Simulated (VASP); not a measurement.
# Shielding tensors and field gradients of GaN, part 3 of 4

Wanted: the shieldings and field gradients at the nuclei of GaN. The cell is of the wurtzite type, one of the forms listed for this formula. The start is a cell from a database of measured crystal structures.

VASP 6.6.1, plane waves and PAW; the level of theory is named at each step.

So far. Step 2 (Ground state): The cell has a gap of 1.97 eV on this mesh and a pressure of +7.3 GPa, which holds the misfit of the given cell and coordinates with this functional, and any error of cutoff, mesh and data sets. Spin-orbit coupling is left out, which can shift or reorder these edges. Forces of up to 0.13 eV/Å remain in these settings.

The database entry behind the starting cell differs from later determinations by our own check (about 0.3 % short, ideal inner coordinate), so it need not match the best structure at ambient conditions.

## (3) Shielding tensors (continued)

Level of this step: chemical shifts by linear response (GIPAW), PBE; plane waves and PAW (Ga_d, N) (VASP).

Valence and core; the G = 0 term is that of a spherical sample. NMR shielding, by row:

```
atom  isotropic shielding (ppm)  span (ppm)     skew  isotropic shielding without the G = 0 term (ppm)
 Ga1                       1375       25.72  -0.9956                                              1362
 Ga2                       1375       25.72  -0.9956                                              1362
  N3                      130.3       8.947    0.987                                             117.7
  N4                      130.3       8.947    0.987                                             117.7
```

Electric field gradients, by row:

```
atom  Vxx (V/Å²)  Vyy (V/Å²)  Vzz (V/Å²)  asymmetry
 Ga1       1.152       1.146      -2.298      0.002
 Ga2       1.152       1.146      -2.298      0.002
  N3      -0.391      -0.391       0.783          0
  N4      -0.391      -0.391       0.783          0
```

## (4) Another functional, PAW release LDA 64

This step: chemical shifts by linear response (GIPAW), LDA; plane waves and PAW (Ga_d, N) (VASP 6.6.1).

The functional is changed, to see how much the shieldings depend on it.

The input, INCAR:

```
SYSTEM = GaN
PREC = Accurate
ENCUT = 560
EDIFF = 1E-09
NELM = 100
ISMEAR = 0
SIGMA = 0.01
LREAL = .FALSE.
ALGO = Normal
GGA = CA
NBANDS = 24
LWAVE = .FALSE.
LCHARG = .FALSE.
KPAR = 8
LCHIMAG = .TRUE.
LEFG = .TRUE.
DQ = 0.001
ICHIBARE = 1
LNMR_SYM_RED = .TRUE.
```

The input, POSCAR:

```
GaN
1.0
    3.1800000000      0.0000000000      0.0000000000
   -1.5900000000      2.7539607840      0.0000000000
    0.0000000000      0.0000000000      5.1660000000
Ga N
2 2
Direct
    0.6666666667      0.3333333333      0.5000000000
    0.3333333333      0.6666666667      0.0000000000
    0.6666666667      0.3333333333      0.8750000000
    0.3333333333      0.6666666667      0.3750000000
```

The input, KPOINTS:

```
Automatic mesh
0
Gamma
13 13 7
0 0 0
```

The projector-augmented-wave data sets are Ga_d and N (LDA family, release 64).

Command:

```bash
> mpirun -np 8 vasp_std
```

The program printed:

```text
[banner, memory and clock lines left out]
running    8 mpi-ranks, on    1 nodes
 distrk:  each k-point on    1 cores,    8 groups
 distr:  one band on    1 cores,    1 groups

 POSCAR found type information on POSCAR GaN
 POSCAR found :  2 types and       4 ions
 [... a notice as in an earlier step ...]

 LDA part: xc-table for (Slater(with rela. corr.)+CA(PZ))
 , standard interpolation
 POSCAR, INCAR and KPOINTS ok, starting setup
 FFT: planning ... GRIDC
 FFT: planning ... GRID_SOFT
 FFT: planning ... GRID
 WAVECAR not read
 entering main loop
       N       E                     dE             d eps       ncg     rms          rms(c)
DAV:   1     0.274584966394E+03    0.27458E+03   -0.18898E+04  4376   0.291E+03
DAV:   2     0.182853223932E+01   -0.27276E+03   -0.26017E+03  4432   0.531E+02
DAV:   3    -0.310020276903E+02   -0.32831E+02   -0.32535E+02  4792   0.145E+02
DAV:   4    -0.319615394279E+02   -0.95951E+00   -0.95749E+00  5016   0.274E+01
DAV:   5    -0.319793827419E+02   -0.17843E-01   -0.17834E-01  4832   0.339E+00    0.106E+01
DAV:   6    -0.279262137604E+02    0.40532E+01   -0.12859E+01  6976   0.542E+01    0.313E+00
DAV:   7    -0.279609763543E+02   -0.34763E-01   -0.13462E+00  4408   0.905E+00    0.256E+00
DAV:   8    -0.279237704834E+02    0.37206E-01   -0.29257E-01  6848   0.609E+00    0.115E+00
DAV:   9    -0.279000914990E+02    0.23679E-01   -0.85515E-02  6784   0.459E+00    0.343E-01
DAV:  10    -0.279008800087E+02   -0.78851E-03   -0.59184E-03  4368   0.614E-01    0.146E-01
DAV:  11    -0.279006218080E+02    0.25820E-03   -0.14922E-03  6488   0.708E-01    0.527E-02
DAV:  12    -0.279006397009E+02   -0.17893E-04   -0.15900E-04  4296   0.830E-02    0.678E-02
DAV:  13    -0.279006389123E+02    0.78854E-06   -0.23761E-06  6264   0.157E-02    0.670E-02
DAV:  14    -0.279006258482E+02    0.13064E-04   -0.10761E-05  6672   0.409E-02    0.418E-02
DAV:  15    -0.279006232074E+02    0.26408E-05   -0.30734E-06  6280   0.137E-02    0.329E-02
DAV:  16    -0.279006200762E+02    0.31313E-05   -0.26410E-06  6856   0.178E-02    0.219E-02
DAV:  17    -0.279006182557E+02    0.18205E-05   -0.45864E-06  6920   0.225E-02    0.548E-03
DAV:  18    -0.279006181989E+02    0.56825E-07   -0.64080E-07  5432   0.556E-03    0.213E-03
DAV:  19    -0.279006181832E+02    0.15709E-07   -0.52511E-08  5864   0.198E-03    0.105E-03
DAV:  20    -0.279006181782E+02    0.50222E-08   -0.25295E-08  6896   0.162E-03    0.926E-05
DAV:  21    -0.279006181785E+02   -0.35016E-09   -0.28235E-09  3712   0.345E-04
ion   1
     0.0000000    -0.0000000    -0.0000000     0.0461103     0.0000000     0.0000000
     0.0000481    -0.0000000    -0.0000000     0.0461103     0.0000000     0.0000000
     0.0000628    -0.0000000    -0.0000000     0.0461103     0.0000000     0.0000000
     0.0000820    -0.0000000    -0.0000000     0.0461103     0.0000000     0.0000000
     0.0001070    -0.0000000    -0.0000000     0.0461103     0.0000000     0.0000000

     0.0000000    -0.0000000    -0.0000000     2.0356104     0.0000000     0.0000001
     0.0000481    -0.0000000    -0.0000000     2.0355642     0.0000000     0.0000001
     0.0000628    -0.0000000    -0.0000000     2.0355431     0.0000000     0.0000001
     0.0000820    -0.0000000    -0.0000000     2.0355117     0.0000000     0.0000001
     0.0001070    -0.0000000    -0.0000000     2.0354650     0.0000000     0.0000001

ion   2
     0.0000000    -0.0000000     0.0000000     0.0461103     0.0000000     0.0000000
     0.0000481    -0.0000000     0.0000000     0.0461103     0.0000000     0.0000000
     0.0000628    -0.0000000     0.0000000     0.0461103     0.0000000     0.0000000
     0.0000820    -0.0000000     0.0000000     0.0461103     0.0000000     0.0000000
     0.0001070    -0.0000000     0.0000000     0.0461103     0.0000000     0.0000000

     0.0000000    -0.0000000     0.0000000     2.0356104     0.0000000     0.0000001
     0.0000481    -0.0000000     0.0000000     2.0355642     0.0000000     0.0000001
     0.0000628    -0.0000000     0.0000000     2.0355431     0.0000000     0.0000001
     0.0000820    -0.0000000     0.0000000     2.0355117     0.0000000     0.0000001
     0.0001070    -0.0000000     0.0000000     2.0354650     0.0000000     0.0000001

ion   3
     0.0000000    -0.0000000    -0.0000000    -0.1628573     0.0000000     0.0000000
     0.0000281    -0.0000000    -0.0000000    -0.1628573     0.0000000     0.0000000
     0.0000381    -0.0000000    -0.0000000    -0.1628573     0.0000000     0.0000000
     0.0000517    -0.0000000    -0.0000000    -0.1628573     0.0000000     0.0000000
     0.0000701    -0.0000000    -0.0000000    -0.1628573     0.0000000     0.0000000

     0.0000000    -0.0000000    -0.0000000    -0.4307674     0.0000000     0.0000000
     0.0000281    -0.0000000    -0.0000000    -0.4307673     0.0000000     0.0000000
     0.0000381    -0.0000000    -0.0000000    -0.4307673     0.0000000     0.0000000
     0.0000517    -0.0000000    -0.0000000    -0.4307672     0.0000000     0.0000000
     0.0000701    -0.0000000    -0.0000000    -0.4307671     0.0000000     0.0000000

ion   4
     0.0000000    -0.0000000     0.0000000    -0.1628573    -0.0000000     0.0000000
     0.0000281    -0.0000000     0.0000000    -0.1628573    -0.0000000     0.0000000
     0.0000381    -0.0000000     0.0000000    -0.1628573    -0.0000000     0.0000000
     0.0000517    -0.0000000     0.0000000    -0.1628573    -0.0000000     0.0000000
     0.0000701    -0.0000000     0.0000000    -0.1628573    -0.0000000     0.0000000

     0.0000000    -0.0000000     0.0000000    -0.4307674    -0.0000000     0.0000000
     0.0000281    -0.0000000     0.0000000    -0.4307673    -0.0000000     0.0000000
     0.0000381    -0.0000000     0.0000000    -0.4307673    -0.0000000     0.0000000
     0.0000517    -0.0000000     0.0000000    -0.4307672    -0.0000000     0.0000000
     0.0000701    -0.0000000     0.0000000    -0.4307671    -0.0000000     0.0000000

   1 F= -.27900618E+02 E0= -.27900618E+02  d E =-.591015E-54
DAV:   1    -0.174303319681E+03   -0.17430E+03   -0.30060E-10  2904   0.335E-05
DAV:   2    -0.174303319681E+03    0.11340E-10   -0.77305E-12  2856   0.180E-05
BDIR= 1  IDIR= 2  IQ= -1
DAV:   1    -0.348552492215E+03   -0.34855E+03   -0.25668E-02 12880   0.126E+00
DAV:   2    -0.348552640275E+03   -0.14806E-03   -0.14806E-03  9768   0.315E-01
DAV:   3    -0.348552643244E+03   -0.29696E-05   -0.29696E-05 14048   0.443E-02
DAV:   4    -0.348552643291E+03   -0.46229E-07   -0.46232E-07 10560   0.452E-03
DAV:   5    -0.348552643292E+03   -0.11930E-08   -0.11908E-08 13768   0.679E-04
DAV:   6    -0.348552643292E+03   -0.30639E-10   -0.14482E-10  6760   0.798E-05
[...]
RMM:  10    -0.902033570180E+02   -0.28949E-05   -0.11665E-05 18024   0.548E-03
RMM:  11    -0.902033574771E+02   -0.45914E-06   -0.20474E-06 17271   0.217E-03
RMM:  12    -0.902033575658E+02   -0.88646E-07   -0.40571E-07 15738   0.867E-04
RMM:  13    -0.902033575816E+02   -0.15808E-07   -0.71059E-08 13366   0.355E-04
RMM:  14    -0.902033575845E+02   -0.29033E-08   -0.13857E-08 10125   0.160E-04
RMM:  15    -0.902033575850E+02   -0.54931E-09   -0.27299E-09  8173   0.925E-05
BDIR= 3  IDIR= 1  IQ=  1
DAV:   1    -0.348594094047E+03   -0.34859E+03   -0.25680E-02 12896   0.126E+00
DAV:   2    -0.348594240622E+03   -0.14658E-03   -0.14658E-03 10128   0.310E-01
DAV:   3    -0.348594243270E+03   -0.26477E-05   -0.26477E-05 13640   0.412E-02
DAV:   4    -0.348594243314E+03   -0.43917E-07   -0.43878E-07 10864   0.442E-03
DAV:   5    -0.348594243315E+03   -0.13242E-08   -0.13396E-08 13312   0.690E-04
DAV:   6    -0.348594243315E+03   -0.20520E-10   -0.12769E-10  7008   0.754E-05
       N       E                     dE             d eps       ncg     rms
RMM:   1    -0.605583110338E+02   -0.60558E+02   -0.52798E+02 10085   0.250E+02
RMM:   2    -0.860230686657E+02   -0.25465E+02   -0.11467E+02 17485   0.423E+01
RMM:   3    -0.898236650305E+02   -0.38006E+01   -0.16408E+01 18143   0.120E+01
RMM:   4    -0.902327257858E+02   -0.40906E+00   -0.10181E+00 18229   0.317E+00
RMM:   5    -0.902701584606E+02   -0.37433E-01   -0.15122E-01 18373   0.103E+00
RMM:   6    -0.902755426664E+02   -0.53842E-02   -0.16805E-02 18384   0.324E-01
RMM:   7    -0.902762361948E+02   -0.69353E-03   -0.30129E-03 18543   0.113E-01
RMM:   8    -0.902763515108E+02   -0.11532E-03   -0.42245E-04 18495   0.391E-02
RMM:   9    -0.902763680164E+02   -0.16506E-04   -0.70808E-05 18511   0.147E-02
RMM:  10    -0.902763709193E+02   -0.29029E-05   -0.12542E-05 18284   0.554E-03
RMM:  11    -0.902763713975E+02   -0.47815E-06   -0.20568E-06 17557   0.218E-03
RMM:  12    -0.902763714864E+02   -0.88903E-07   -0.41979E-07 15846   0.874E-04
RMM:  13    -0.902763715022E+02   -0.15864E-07   -0.70088E-08 13411   0.358E-04
RMM:  14    -0.902763715052E+02   -0.29166E-08   -0.14460E-08 10159   0.161E-04
RMM:  15    -0.902763715057E+02   -0.54906E-09   -0.26518E-09  8232   0.930E-05
BDIR= 3  IDIR= 2  IQ= -1
DAV:   1    -0.348552492215E+03   -0.34855E+03   -0.25668E-02 12880   0.126E+00
DAV:   2    -0.348552640275E+03   -0.14806E-03   -0.14806E-03  9768   0.315E-01
DAV:   3    -0.348552643244E+03   -0.29695E-05   -0.29696E-05 14048   0.443E-02
DAV:   4    -0.348552643291E+03   -0.46240E-07   -0.46232E-07 10560   0.452E-03
DAV:   5    -0.348552643292E+03   -0.11988E-08   -0.11908E-08 13768   0.679E-04
DAV:   6    -0.348552643292E+03   -0.15973E-10   -0.14470E-10  6760   0.798E-05
       N       E                     dE             d eps       ncg     rms
RMM:   1    -0.605825243919E+02   -0.60583E+02   -0.52871E+02 10247   0.250E+02
RMM:   2    -0.855793959900E+02   -0.24997E+02   -0.11001E+02 17313   0.419E+01
RMM:   3    -0.896912472123E+02   -0.41119E+01   -0.18530E+01 17875   0.121E+01
RMM:   4    -0.901412209650E+02   -0.44997E+00   -0.10778E+00 18074   0.325E+00
RMM:   5    -0.901831216095E+02   -0.41901E-01   -0.16922E-01 18085   0.105E+00
RMM:   6    -0.901895872872E+02   -0.64657E-02   -0.21910E-02 18234   0.344E-01
RMM:   7    -0.901904252277E+02   -0.83794E-03   -0.35452E-03 18242   0.121E-01
RMM:   8    -0.901905795975E+02   -0.15437E-03   -0.65323E-04 18262   0.444E-02
RMM:   9    -0.901906035198E+02   -0.23922E-04   -0.97779E-05 18027   0.165E-02
RMM:  10    -0.901906076084E+02   -0.40887E-05   -0.16738E-05 17647   0.630E-03
RMM:  11    -0.901906082458E+02   -0.63739E-06   -0.26393E-06 16674   0.245E-03
RMM:  12    -0.901906083580E+02   -0.11225E-06   -0.54463E-07 15241   0.992E-04
RMM:  13    -0.901906083792E+02   -0.21208E-07   -0.92201E-08 12958   0.410E-04
RMM:  14    -0.901906083836E+02   -0.43825E-08   -0.24308E-08  9903   0.184E-04
RMM:  15    -0.901906083844E+02   -0.76045E-09   -0.30399E-09  7996   0.101E-04
BDIR= 3  IDIR= 2  IQ=  0
DAV:   1    -0.348606640199E+03   -0.34861E+03   -0.54650E-11  5096   0.643E-05
DAV:   2    -0.348606640199E+03   -0.30411E-10   -0.14850E-11  5008   0.347E-05
       N       E                     dE             d eps       ncg     rms
RMM:   1    -0.605848381373E+02   -0.60585E+02   -0.52848E+02 10245   0.250E+02
RMM:   2    -0.856078807882E+02   -0.25023E+02   -0.11027E+02 17316   0.419E+01
RMM:   3    -0.897045870663E+02   -0.40967E+01   -0.18415E+01 17875   0.121E+01
RMM:   4    -0.901541409006E+02   -0.44955E+00   -0.10747E+00 18051   0.324E+00
RMM:   5    -0.901960120868E+02   -0.41871E-01   -0.16496E-01 18059   0.104E+00
RMM:   6    -0.902023590010E+02   -0.63469E-02   -0.21371E-02 18185   0.339E-01
RMM:   7    -0.902031781817E+02   -0.81918E-03   -0.33730E-03 18208   0.118E-01
RMM:   8    -0.902033302067E+02   -0.15202E-03   -0.63998E-04 18231   0.434E-02
RMM:   9    -0.902033530200E+02   -0.22813E-04   -0.89046E-05 18002   0.161E-02
RMM:  10    -0.902033569672E+02   -0.39471E-05   -0.16786E-05 17616   0.613E-03
RMM:  11    -0.902033575947E+02   -0.62752E-06   -0.25511E-06 16588   0.238E-03
RMM:  12    -0.902033577055E+02   -0.11079E-06   -0.53400E-07 15087   0.959E-04
RMM:  13    -0.902033577261E+02   -0.20590E-07   -0.87605E-08 12756   0.395E-04
RMM:  14    -0.902033577303E+02   -0.42362E-08   -0.23535E-08  9710   0.179E-04
RMM:  15    -0.902033577310E+02   -0.73324E-09   -0.29014E-09  7861   0.991E-05
BDIR= 3  IDIR= 2  IQ=  1
DAV:   1    -0.348660485959E+03   -0.34866E+03   -0.25642E-02 12856   0.126E+00
DAV:   2    -0.348660634298E+03   -0.14834E-03   -0.14834E-03  9760   0.316E-01
DAV:   3    -0.348660637265E+03   -0.29667E-05   -0.29667E-05 13968   0.443E-02
DAV:   4    -0.348660637312E+03   -0.47293E-07   -0.47309E-07 10560   0.460E-03
DAV:   5    -0.348660637313E+03   -0.12191E-08   -0.12328E-08 13856   0.703E-04
DAV:   6    -0.348660637313E+03   -0.34220E-10   -0.13983E-10  6768   0.793E-05
       N       E                     dE             d eps       ncg     rms
RMM:   1    -0.605885128893E+02   -0.60589E+02   -0.52825E+02 10246   0.250E+02
RMM:   2    -0.856118568189E+02   -0.25023E+02   -0.11026E+02 17315   0.419E+01
RMM:   3    -0.897168955527E+02   -0.41050E+01   -0.18468E+01 17874   0.121E+01
RMM:   4    -0.901661307688E+02   -0.44924E+00   -0.10792E+00 18077   0.325E+00
RMM:   5    -0.902080605362E+02   -0.41930E-01   -0.16810E-01 18078   0.105E+00
RMM:   6    -0.902145274702E+02   -0.64669E-02   -0.21959E-02 18234   0.345E-01
RMM:   7    -0.902153746674E+02   -0.84720E-03   -0.35346E-03 18242   0.121E-01
RMM:   8    -0.902155303899E+02   -0.15572E-03   -0.66103E-04 18261   0.444E-02
RMM:   9    -0.902155546113E+02   -0.24221E-04   -0.99010E-05 18029   0.165E-02
RMM:  10    -0.902155587393E+02   -0.41279E-05   -0.16994E-05 17654   0.630E-03
RMM:  11    -0.902155593831E+02   -0.64383E-06   -0.26450E-06 16672   0.246E-03
RMM:  12    -0.902155594998E+02   -0.11673E-06   -0.56304E-07 15222   0.999E-04
RMM:  13    -0.902155595217E+02   -0.21900E-07   -0.93077E-08 12941   0.411E-04
RMM:  14    -0.902155595262E+02   -0.44656E-08   -0.24400E-08  9858   0.186E-04
RMM:  15    -0.902155595270E+02   -0.78151E-09   -0.31666E-09  7984   0.102E-04
       N       E                     dE             d eps       ncg     rms
RLQ:   1    -0.506797360561E+01   -0.50680E+01   -0.10461E+02 12162   0.105E+02
RLQ:   2    -0.517152499146E+01   -0.10355E+00   -0.44530E-01 17594   0.354E+00
RLQ:   3    -0.518320228340E+01   -0.11677E-01   -0.27705E-02 17142   0.776E-01
RLQ:   4    -0.518411156414E+01   -0.90928E-03   -0.34027E-03 17746   0.255E-01
RLQ:   5    -0.518423724816E+01   -0.12568E-03   -0.34072E-04 17400   0.769E-02
RLQ:   6    -0.518424783605E+01   -0.10588E-04   -0.36457E-05 17795   0.285E-02
RLQ:   7    -0.518424945823E+01   -0.16222E-05   -0.63628E-06 17352   0.103E-02
RLQ:   8    -0.518424964676E+01   -0.18852E-06   -0.66810E-07 16891   0.400E-03
RLQ:   9    -0.518424967751E+01   -0.30757E-07   -0.12563E-07 14428   0.148E-03
RLQ:  10    -0.518424968072E+01   -0.32089E-08   -0.12855E-08 12479   0.588E-04
RLQ:  11    -0.518424968130E+01   -0.57792E-09   -0.21755E-09 10415   0.244E-04
```

It took 20 min on 8 MPI ranks of AMD EPYC 7R43, shared host; peak memory 8.9 GiB.

[end of part 3 of 4]

[Lines on the potential files, build, host, timing and source positions are cut from VASP's logs without a mark.]

[Logs are printed without paths, hosts, clocks, repeated set-up lines and the standing remarks that a program may print on its own settings, such as how far it seeks lower states.]

[Hosts, paths, dates, database ids (printed as entryN), source tags and the programs' standing remarks are cut or masked in the printed files.]
